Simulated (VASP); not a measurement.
# KPdO3 (Pm-3m) in VASP: notebook

KPdO3 is run at these levels: r2SCAN; tasks: single point.

Everything below comes from runs of VASP 6.6.1. Logs are shortened: lines on timing, memory, paths and dates and some standing lists are left out, and cuts for length are marked.

## (1) The cell of the first run

It takes space group Pm-3m (No. 221, cubic). Conventional cell: a = 4.070 Å, b = 4.070 Å, c = 4.070 Å, α = 90.00°, β = 90.00°, γ = 90.00°. Within 3.8 Å of K (site symmetry m-3m) lie 12 O at 2.88 Å and 8 Pd at 3.52 Å. Within 2.7 Å of Pd (site symmetry m-3m) lie 6 O at 2.04 Å. O (site symmetry 4/mmm) has 2 Pd at 2.04 Å within 2.7 Å.

## (2) Single point, r2SCAN

The input, POSCAR:

```
KPdO3
1.0
    4.0700800000      0.0000000000      0.0000000000
    0.0000000000      4.0700800000      0.0000000000
    0.0000000000      0.0000000000      4.0700800000
K Pd O
1 1 3
Direct
    0.0000000000      0.0000000000      0.0000000000
    0.5000000000      0.5000000000      0.5000000000
    0.5000000000      0.5000000000      0.0000000000
    0.0000000000      0.5000000000      0.5000000000
    0.5000000000      0.0000000000      0.5000000000
```

The input, INCAR.step1:

```
SYSTEM = KPdO3
  ALGO = Normal
  EDIFF = 1E-5
  ENCUT = 660
  GGA = PE
  GGA_COMPAT = .FALSE.
  ISMEAR = -1
  LASPH = .TRUE.
  LCHARG = .FALSE.
  LREAL = .FALSE.
  LWAVE = .TRUE.
  NBANDS = 26
  NELM = 120
  PREC = Accurate
  SIGMA = 0.1
```

The input, INCAR.step2:

```
SYSTEM = KPdO3
  ALGO = Normal
  EDIFF = 1E-6
  ENCUT = 660
  GGA_COMPAT = .FALSE.
  ISIF = 2
  ISMEAR = -1
  ISTART = 1
  LASPH = .TRUE.
  LCHARG = .TRUE.
  LELF = .TRUE.
  LMIXTAU = .TRUE.
  LREAL = .FALSE.
  LVHAR = .TRUE.
  LWAVE = .FALSE.
  METAGGA = R2SCAN
  NBANDS = 26
  NELM = 120
  PREC = Accurate
  SIGMA = 0.1
```

The input, KPOINTS:

```
k-points
0
G
  6 6 6
  0 0 0
```

Potentials or basis: VASP PAW PBE potentials, release 64 (K_sv, Pd, O).

Run with:

```sh
> cat potpaw_PBE.64/K_sv/POTCAR potpaw_PBE.64/Pd/POTCAR potpaw_PBE.64/O/POTCAR > POTCAR
> cp INCAR.step1 INCAR
> mpirun -np 1 vasp_std > vasp.out
> cp INCAR.step2 INCAR
> mpirun -np 1 vasp_std > vasp.out
```

OUTCAR:

```text
SYSTEM = KPdO3
   EDIFF = 1E-6
   ENCUT = 660
   ISIF = 2
   ISMEAR = -1
   ISTART = 1
   LASPH = .TRUE.
   LREAL = .FALSE.
   METAGGA = R2SCAN
   NELM = 120
   PREC = Accurate

 ion  position               nearest neighbor table
   1  0.000  0.000  0.000-   3 2.88   4 2.88   5 2.88   4 2.88   5 2.88   3 2.88   4 2.88   4 2.88
                             3 2.88   5 2.88   5 2.88   3 2.88   2 3.52   2 3.52   2 3.52   2 3.52
   2  0.500  0.500  0.500-   3 2.04   4 2.04   5 2.04   3 2.04   5 2.04   4 2.04   1 3.52   1 3.52
                             1 3.52   1 3.52   1 3.52   1 3.52   1 3.52   1 3.52
   3  0.500  0.500  0.000-   2 2.04   2 2.04   1 2.88   1 2.88   1 2.88   1 2.88
   4  0.000  0.500  0.500-   2 2.04   2 2.04   1 2.88   1 2.88   1 2.88   1 2.88
   5  0.500  0.000  0.500-   2 2.04   2 2.04   1 2.88   1 2.88   1 2.88   1 2.88

  LATTYP: Found a simple cubic cell.
 ALAT       =     4.0700800000

  Lattice vectors:

 A1 = (   4.0700800000,   0.0000000000,   0.0000000000)
 A2 = (   0.0000000000,   4.0700800000,   0.0000000000)
 A3 = (   0.0000000000,   0.0000000000,   4.0700800000)

Analysis of symmetry for initial positions (statically):
=====================================================================
 Subroutine PRICEL returns:
 Original cell was already a primitive cell.

 Routine SETGRP: Setting up the symmetry group for a
 simple cubic supercell.

 Subroutine GETGRP returns: Found 48 space group operations
 (whereof 48 operations were pure point group operations)
 out of a pool of 48 trial point group operations.

The static configuration has the point symmetry O_h .

Analysis of symmetry for dynamics (positions and initial velocities):
=====================================================================
 Subroutine PRICEL returns:
 Original cell was already a primitive cell.

 Routine SETGRP: Setting up the symmetry group for a
 simple cubic supercell.

 Subroutine GETGRP returns: Found 48 space group operations
 (whereof 48 operations were pure point group operations)
 out of a pool of 48 trial point group operations.

The dynamic configuration has the point symmetry O_h .

 Subroutine INISYM returns: Found 48 space group operations
 (whereof 48 operations are pure point group operations),
 and found     1 'primitive' translations

----------------------------------------------------------------------------------------

                                     Primitive cell

  volume of cell :      67.4231

  direct lattice vectors                    reciprocal lattice vectors
     4.070080000  0.000000000  0.000000000     0.245695416  0.000000000  0.000000000
     0.000000000  4.070080000  0.000000000     0.000000000  0.245695416  0.000000000
     0.000000000  0.000000000  4.070080000     0.000000000  0.000000000  0.245695416

  length of vectors
     4.070080000  4.070080000  4.070080000     0.245695416  0.245695416  0.245695416

  position of ions in fractional coordinates (direct lattice)
     0.000000000  0.000000000  0.000000000
     0.500000000  0.500000000  0.500000000
     0.500000000  0.500000000  0.000000000
     0.000000000  0.500000000  0.500000000
     0.500000000  0.000000000  0.500000000

  ion indices of the primitive-cell ions
   primitive index   ion index
                 1           1
                 2           2
                 3           3
                 4           4
                 5           5

----------------------------------------------------------------------------------------

 KPOINTS: k-points

Automatic generation of k-mesh.
 Grid dimensions read from file:
 generate k-points for:    6    6    6

 Generating k-lattice:

  Cartesian coordinates                     Fractional coordinates (reciprocal lattice)
     0.040949236  0.000000000  0.000000000     0.166666667  0.000000000  0.000000000
     0.000000000  0.040949236  0.000000000     0.000000000  0.166666667  0.000000000
     0.000000000  0.000000000  0.040949236     0.000000000  0.000000000  0.166666667

  Length of vectors
     0.040949236  0.040949236  0.040949236

  Shift w.r.t. Gamma in fractional coordinates (k-lattice)
     0.000000000  0.000000000  0.000000000

 Subroutine IBZKPT returns following result:
 ===========================================

 Found     20 irreducible k-points:

 Following reciprocal coordinates:
            Coordinates               Weight
  0.000000  0.000000  0.000000      1.000000
  0.166667  0.000000  0.000000      6.000000
  0.333333  0.000000  0.000000      6.000000
  0.500000  0.000000  0.000000      3.000000
  0.166667  0.166667  0.000000     12.000000
  0.333333  0.166667  0.000000     24.000000
[... 12 lines left out ...]
  0.500000  0.500000  0.333333      6.000000
  0.500000  0.500000  0.500000      1.000000
   k-points           NKPTS =     20   k-points in BZ     NKDIM =     20   number of bands    NBANDS=     26
   number of dos      NEDOS =    301   number of ions     NIONS =      5
   total plane-waves  NPLWV =  46656
   dimension x,y,z NGX =    36 NGY =   36 NGZ =   36
   dimension x,y,z NGXF=    72 NGYF=   72 NGZF=   72
   ions per type =               1   1   3
   NGX,Y,Z   is equivalent  to a cutoff of  14.70, 14.70, 14.70 a.u.
   NGXF,Y,Z  is equivalent  to a cutoff of  29.41, 29.41, 29.41 a.u.
 SYSTEM =  KPdO3
   PREC   = accura    normal or accurate (medium, high low for compatibility)
   ISTART =      1    job   : 0-new  1-cont  2-samecut
   ICHARG =      0    charge: 1-file 2-atom 10-const
   ISPIN  =      1    spin polarized calculation?
   LNONCOLLINEAR =      F non collinear calculations
   LSORBIT =      F    spin-orbit coupling
   LASPH  =      T    aspherical Exc in radial PAW
   ENCUT  =  660.0 eV  48.51 Ry    6.96 a.u.   8.53  8.53  8.53*2*pi/ulx,y,z
   NELM   =    120;   NELMIN=  2; NELMDL=  0     # of ELM steps
   EDIFF  = 0.1E-05   stopping-criterion for ELM
   LREAL  =      F    real-space projection
   EDIFFG = 0.1E-04   stopping-criterion for IOM
   NSW    =      0    number of steps for IOM
   IBRION =     -1    ionic relax: 0-MD 1-quasi-New 2-CG
   NFREE  =      0    steps in history (QN), initial steepest desc. (CG)
   ISIF   =      2    stress and relaxation
   ISYM   =      2    0-nonsym 1-usesym 2-fastsym
   POTIM  = 0.5000    time-step for ionic-motion
   TEBEG  =    0.0;   TEEND  =   0.0 temperature during run
   PSTRESS=    0.0 pullay stress
   NELECT =      37.0000    total number of electrons
   NUPDOWN=      -1.0000    fix difference up-down
   EMIN   =  10.00;   EMAX   =-10.00  energy-range for DOS
   EFERMI =   0.00;   METHOD = LEGACY
   ISMEAR =    -1;   SIGMA  =   0.10  broadening in eV -4-tet -1-fermi 0-gaus
   EFERMI_NEDOS =   21; number of points for ismear=-14 and -15
   IALGO  =     38    algorithm
   IMIX   =      4    mixing-type and parameters
     AMIX     =   0.40;   BMIX     =  1.00
     AMIX_MAG =   1.60;   BMIX_MAG =  1.00
  volume/ion in A,a.u.               =      13.48        91.00
  Fermi-wavevector in a.u.,A,eV,Ry     =   1.340312  2.532822 24.441986  1.796435
  Thomas-Fermi vector in A             =   2.468634
   LORBIT       =      0    0 simple, 1 ext, 2 COOP (PROOUT), +10 PAW based schemes
   METAGGA = R2SCAN    functional components
   LHFCALC =     F    Hartree Fock is set to
   AEXX    =    0.0000 exact exchange contribution
   IVDW    =     0    specifies the selected vdW correction
   LEPSILON=     F    determine dielectric tensor
   LRPA    =     F    only Hartree local field effects (RPA)
 non-spin polarized calculation
  energy-cutoff  :      660.00
  volume of cell :       67.42
 maximum number of plane-waves:      2624
 NGX is ok and might be reduce to    36
   NGX = 17   NGY = 17   NGZ = 17

 number of electron      36.9999989 magnetization

 Free energy of the ion-electron system (eV)
  ---------------------------------------------------
  ext. energy  EPLUGINS =         0.00000000
  ---------------------------------------------------
  free energy    TOTEN  =       -49.42541644 eV

  energy without entropy =      -49.15082698  energy(sigma->0) =      -49.28812171

 E-fermi :   1.3827     XC(G=0): -11.0974

 val. band max:        1.3824360102   @ k =   0.5000   0.5000   0.1667
 cond. band min:       1.4065636501   @ k =   0.5000   0.3333   0.3333
 fundamental gap:      0.0241276399
 Fermi energy:         1.3827096263

 k-point     1 :       0.0000    0.0000    0.0000
  band No.  band energies     occupation
      1     -26.7963      2.00000
      2     -16.9469      2.00000
      3     -16.1834      2.00000
      4     -16.1834      2.00000
      5      -9.5537      2.00000
      6      -9.5537      2.00000
[... 18 lines left out ...]
     25      13.0658      0.00000
     26      13.0658      0.00000

 k-point     2 :       0.1667    0.0000    0.0000
  band No.  band energies     occupation
      1     -26.7922      2.00000
      2     -16.8928      2.00000
      3     -16.1795      2.00000
      4     -16.1582      2.00000
      5      -9.5443      2.00000
      6      -9.5443      2.00000
[... 18 lines left out ...]
     25      13.0721      0.00000
     26      13.1942      0.00000

 k-point     3 :       0.3333    0.0000    0.0000
  band No.  band energies     occupation
      1     -26.7839      2.00000
      2     -16.8081      2.00000
      3     -16.1717      2.00000
      4     -16.0724      2.00000
      5      -9.5255      2.00000
      6      -9.5255      2.00000
[... 18 lines left out ...]
     25      13.0849      0.00000
     26      13.4424      0.00000

 k-point     4 :       0.5000    0.0000    0.0000
  band No.  band energies     occupation
      1     -26.7797      2.00000
      2     -16.7790      2.00000
      3     -16.1678      2.00000
      4     -16.0094      2.00000
      5      -9.5160      2.00000
      6      -9.5160      2.00000
[... 18 lines left out ...]
     25      13.0914      0.00000
     26      13.5595      0.00000

 k-point     5 :       0.1667    0.1667    0.0000
  band No.  band energies     occupation
      1     -26.7883      2.00000
      2     -16.8306      2.00000
      3     -16.1617      2.00000
      4     -16.1504      2.00000
      5      -9.5578      2.00000
      6      -9.5344      2.00000
[... 18 lines left out ...]
     25      13.1606      0.00000
     26      13.2691      0.00000

 k-point     6 :       0.3333    0.1667    0.0000
  band No.  band energies     occupation
      1     -26.7805      2.00000
      2     -16.7283      2.00000
      3     -16.1499      2.00000
      4     -16.0767      2.00000
      5      -9.5466      2.00000
      6      -9.5144      2.00000
[... 311 lines left out ...]
 k-point    17 :       0.3333    0.3333    0.3333
  band No.  band energies     occupation
      1     -26.7647      2.00000
      2     -16.2885      2.00000
      3     -16.0470      2.00000
      4     -16.0470      2.00000
      5      -9.6506      2.00000
      6      -9.6506      2.00000
[... 18 lines left out ...]
     25      13.5185      0.00000
     26      13.5185      0.00000

 k-point    18 :       0.5000    0.3333    0.3333
  band No.  band energies     occupation
      1     -26.7617      2.00000
      2     -16.2054      2.00000
      3     -16.0360      2.00000
      4     -16.0096      2.00000
      5      -9.6797      2.00000
      6      -9.6550      2.00000
[... 18 lines left out ...]
     25      13.5061      0.00000
     26      13.8363      0.00000

 k-point    19 :       0.5000    0.5000    0.3333
  band No.  band energies     occupation
      1     -26.7589      2.00000
      2     -16.1088      2.00000
      3     -16.0016      2.00000
      4     -16.0016      2.00000
      5      -9.6924      2.00000
      6      -9.6924      2.00000
[... 18 lines left out ...]
     25      13.5980      0.00000
     26      14.0939      0.00000

 k-point    20 :       0.5000    0.5000    0.5000
  band No.  band energies     occupation
      1     -26.7562      2.00000
      2     -15.9880      2.00000
      3     -15.9880      2.00000
      4     -15.9880      2.00000
      5      -9.7347      2.00000
      6      -9.7347      2.00000
[... 18 lines left out ...]
     25      13.6464      0.00000
     26      14.5041      0.00000

------------------------ aborting loop because EDIFF is reached ----------------------------------------

  FORCE on cell =-STRESS in cart. coord.  units (eV):
  Direction    XX          YY          ZZ          XY          YZ          ZX
  --------------------------------------------------------------------------------------
  -------------------------------------------------------------------------------------
  Total       -3.1525965     -3.1525965     -3.1525965     -0.0000000      0.0000000      0.0000000
  in kB      -74.9152336    -74.9152336    -74.9152336     -0.0000000      0.0000000      0.0000000
  external PRESSURE =     -74.9152336 kB  Pullay stress =       0.0000000 kB

 VOLUME and BASIS-vectors are now :
 -----------------------------------------------------------------------------
  energy-cutoff  :      660.00
  volume of cell :       67.42
      direct lattice vectors                 reciprocal lattice vectors
     4.070080000  0.000000000  0.000000000     0.245695416  0.000000000  0.000000000
     0.000000000  4.070080000  0.000000000     0.000000000  0.245695416  0.000000000
     0.000000000  0.000000000  4.070080000     0.000000000  0.000000000  0.245695416

 POSITION                                       TOTAL-FORCE (eV/Angst)
 -----------------------------------------------------------------------------------
      0.00000      0.00000      0.00000         0.000000      0.000000      0.000000
      2.03504      2.03504      2.03504         0.000000      0.000000      0.000000
      2.03504      2.03504      0.00000         0.000000      0.000000      0.000000
      0.00000      2.03504      2.03504         0.000000      0.000000      0.000000
      2.03504      0.00000      2.03504         0.000000      0.000000      0.000000
 -----------------------------------------------------------------------------------
    total drift:                                0.000000      0.000000      0.000000

  FREE ENERGIE OF THE ION-ELECTRON SYSTEM (eV)
  ---------------------------------------------------
  free  energy   TOTEN  =       -49.4254164390 eV

  energy  without entropy=      -49.1508269849  energy(sigma->0) =      -49.28812171
```

Wall time 2.3 min (1 thread of Intel Xeon Platinum 8259CL at 2.50GHz (Skylake/Cascade Lake), shared host); peak memory 0.24 GiB.

What came out:

```yaml
Free_energy: -49.4254 eV
Pressure: -7.5 GPa
Band_gap_on_the_k_mesh: zero (an odd number of electrons rules out a gap without spin polarisation)
```

Levels at points of the mesh, in eV from the Fermi level:
```
           k point  band 15  band 16  band 17  band 18  band 19  band 20  band 21  band 22  band 23  band 24
(0.00, 0.00, 0.00)    -1.60    -0.96    -0.96    -0.96    -0.69    -0.69    -0.69     7.13     9.09     9.09
(0.50, 0.00, 0.00)    -1.60    -1.31    -0.91    -0.91     0.16     0.16     1.83     9.86    10.36    10.51
(0.50, 0.50, 0.00)    -1.35    -0.11    -0.05     0.06     0.06     0.07     4.28    10.74    11.21    12.39
(0.50, 0.50, 0.50)    -0.08    -0.08     0.17     0.17     0.17     4.28     4.28     9.80     9.80     9.80
```

Caveat: the cell stands under tension; the PAW data sets were made with another functional, which shifts forces and pressure a little; an odd number of electrons without spin polarisation forces a metal; a magnetic or distorted state may lie lower.

## (3) Single point, r2SCAN

POSCAR is that of step 2.

The input, INCAR.step1:

```
  PREC = Accurate
  ENCUT = 660
  ISMEAR = -1
  SIGMA = 0.1
  LREAL = F
  LASPH = T
  NELM = 120
  NBANDS = 26
  GGA = PE
  ALGO = Normal
  EDIFF = 1E-5
  LWAVE = T
  LCHARG = F
  GGA_COMPAT = F
```

The input, INCAR.step2:

```
  PREC = Accurate
  ENCUT = 660
  EDIFF = 1E-6
  ISMEAR = -1
  SIGMA = 0.1
  LREAL = F
  LASPH = T
  NELM = 120
  ALGO = Normal
  ISIF = 2
  LWAVE = F
  LCHARG = T
  METAGGA = R2SCAN
  LMIXTAU = T
  LELF = T
  LVHAR = T
  NBANDS = 26
  ISTART = 1
  GGA_COMPAT = F
```

The input, KPOINTS:

```
regular mesh
0
Gamma
  6 6 6
```

Potentials or basis: VASP PAW PBE potentials, release 64 (K_sv, Pd, O).

Run with:

```sh
> cat potpaw_PBE.64/K_sv/POTCAR potpaw_PBE.64/Pd/POTCAR potpaw_PBE.64/O/POTCAR > POTCAR
> cp INCAR.step1 INCAR
> mpirun -np 1 vasp_std > vasp.out
> cp INCAR.step2 INCAR
> mpirun -np 1 vasp_std > vasp.out
```

Wall time 2.3 min (1 thread of Intel Xeon Platinum 8259CL at 2.50GHz (Skylake/Cascade Lake), shared host); peak memory 0.24 GiB.

The run converged. Its results:

| Item | Value |
| --- | --- |
| Free energy | -49.4254 eV |
| Pressure | -7.5 GPa |
| Band gap on the k mesh | zero (an odd number of electrons rules out a gap without spin polarisation) |

Levels at points of the mesh, in eV from the Fermi level:
| k point | band 15 | band 16 | band 17 | band 18 | band 19 | band 20 | band 21 | band 22 | band 23 | band 24 |
| --- | --- | --- | --- | --- | --- | --- | --- | --- | --- | --- |
| (0.00, 0.00, 0.00) | -1.60 | -0.96 | -0.96 | -0.96 | -0.69 | -0.69 | -0.69 | 7.13 | 9.09 | 9.09 |
| (0.50, 0.00, 0.00) | -1.60 | -1.31 | -0.91 | -0.91 | 0.16 | 0.16 | 1.83 | 9.86 | 10.36 | 10.51 |
| (0.50, 0.50, 0.00) | -1.35 | -0.11 | -0.05 | 0.06 | 0.06 | 0.07 | 4.28 | 10.74 | 11.21 | 12.39 |
| (0.50, 0.50, 0.50) | -0.08 | -0.08 | 0.17 | 0.17 | 0.17 | 4.28 | 4.28 | 9.80 | 9.80 | 9.80 |

Caveat: the cell stands under tension; the PAW data sets were made with another functional, which shifts forces and pressure a little; an odd number of electrons without spin polarisation forces a metal; a magnetic or distorted state may lie lower.

The gap in the log of VASP goes by the Fermi energy; the results here count the filled bands.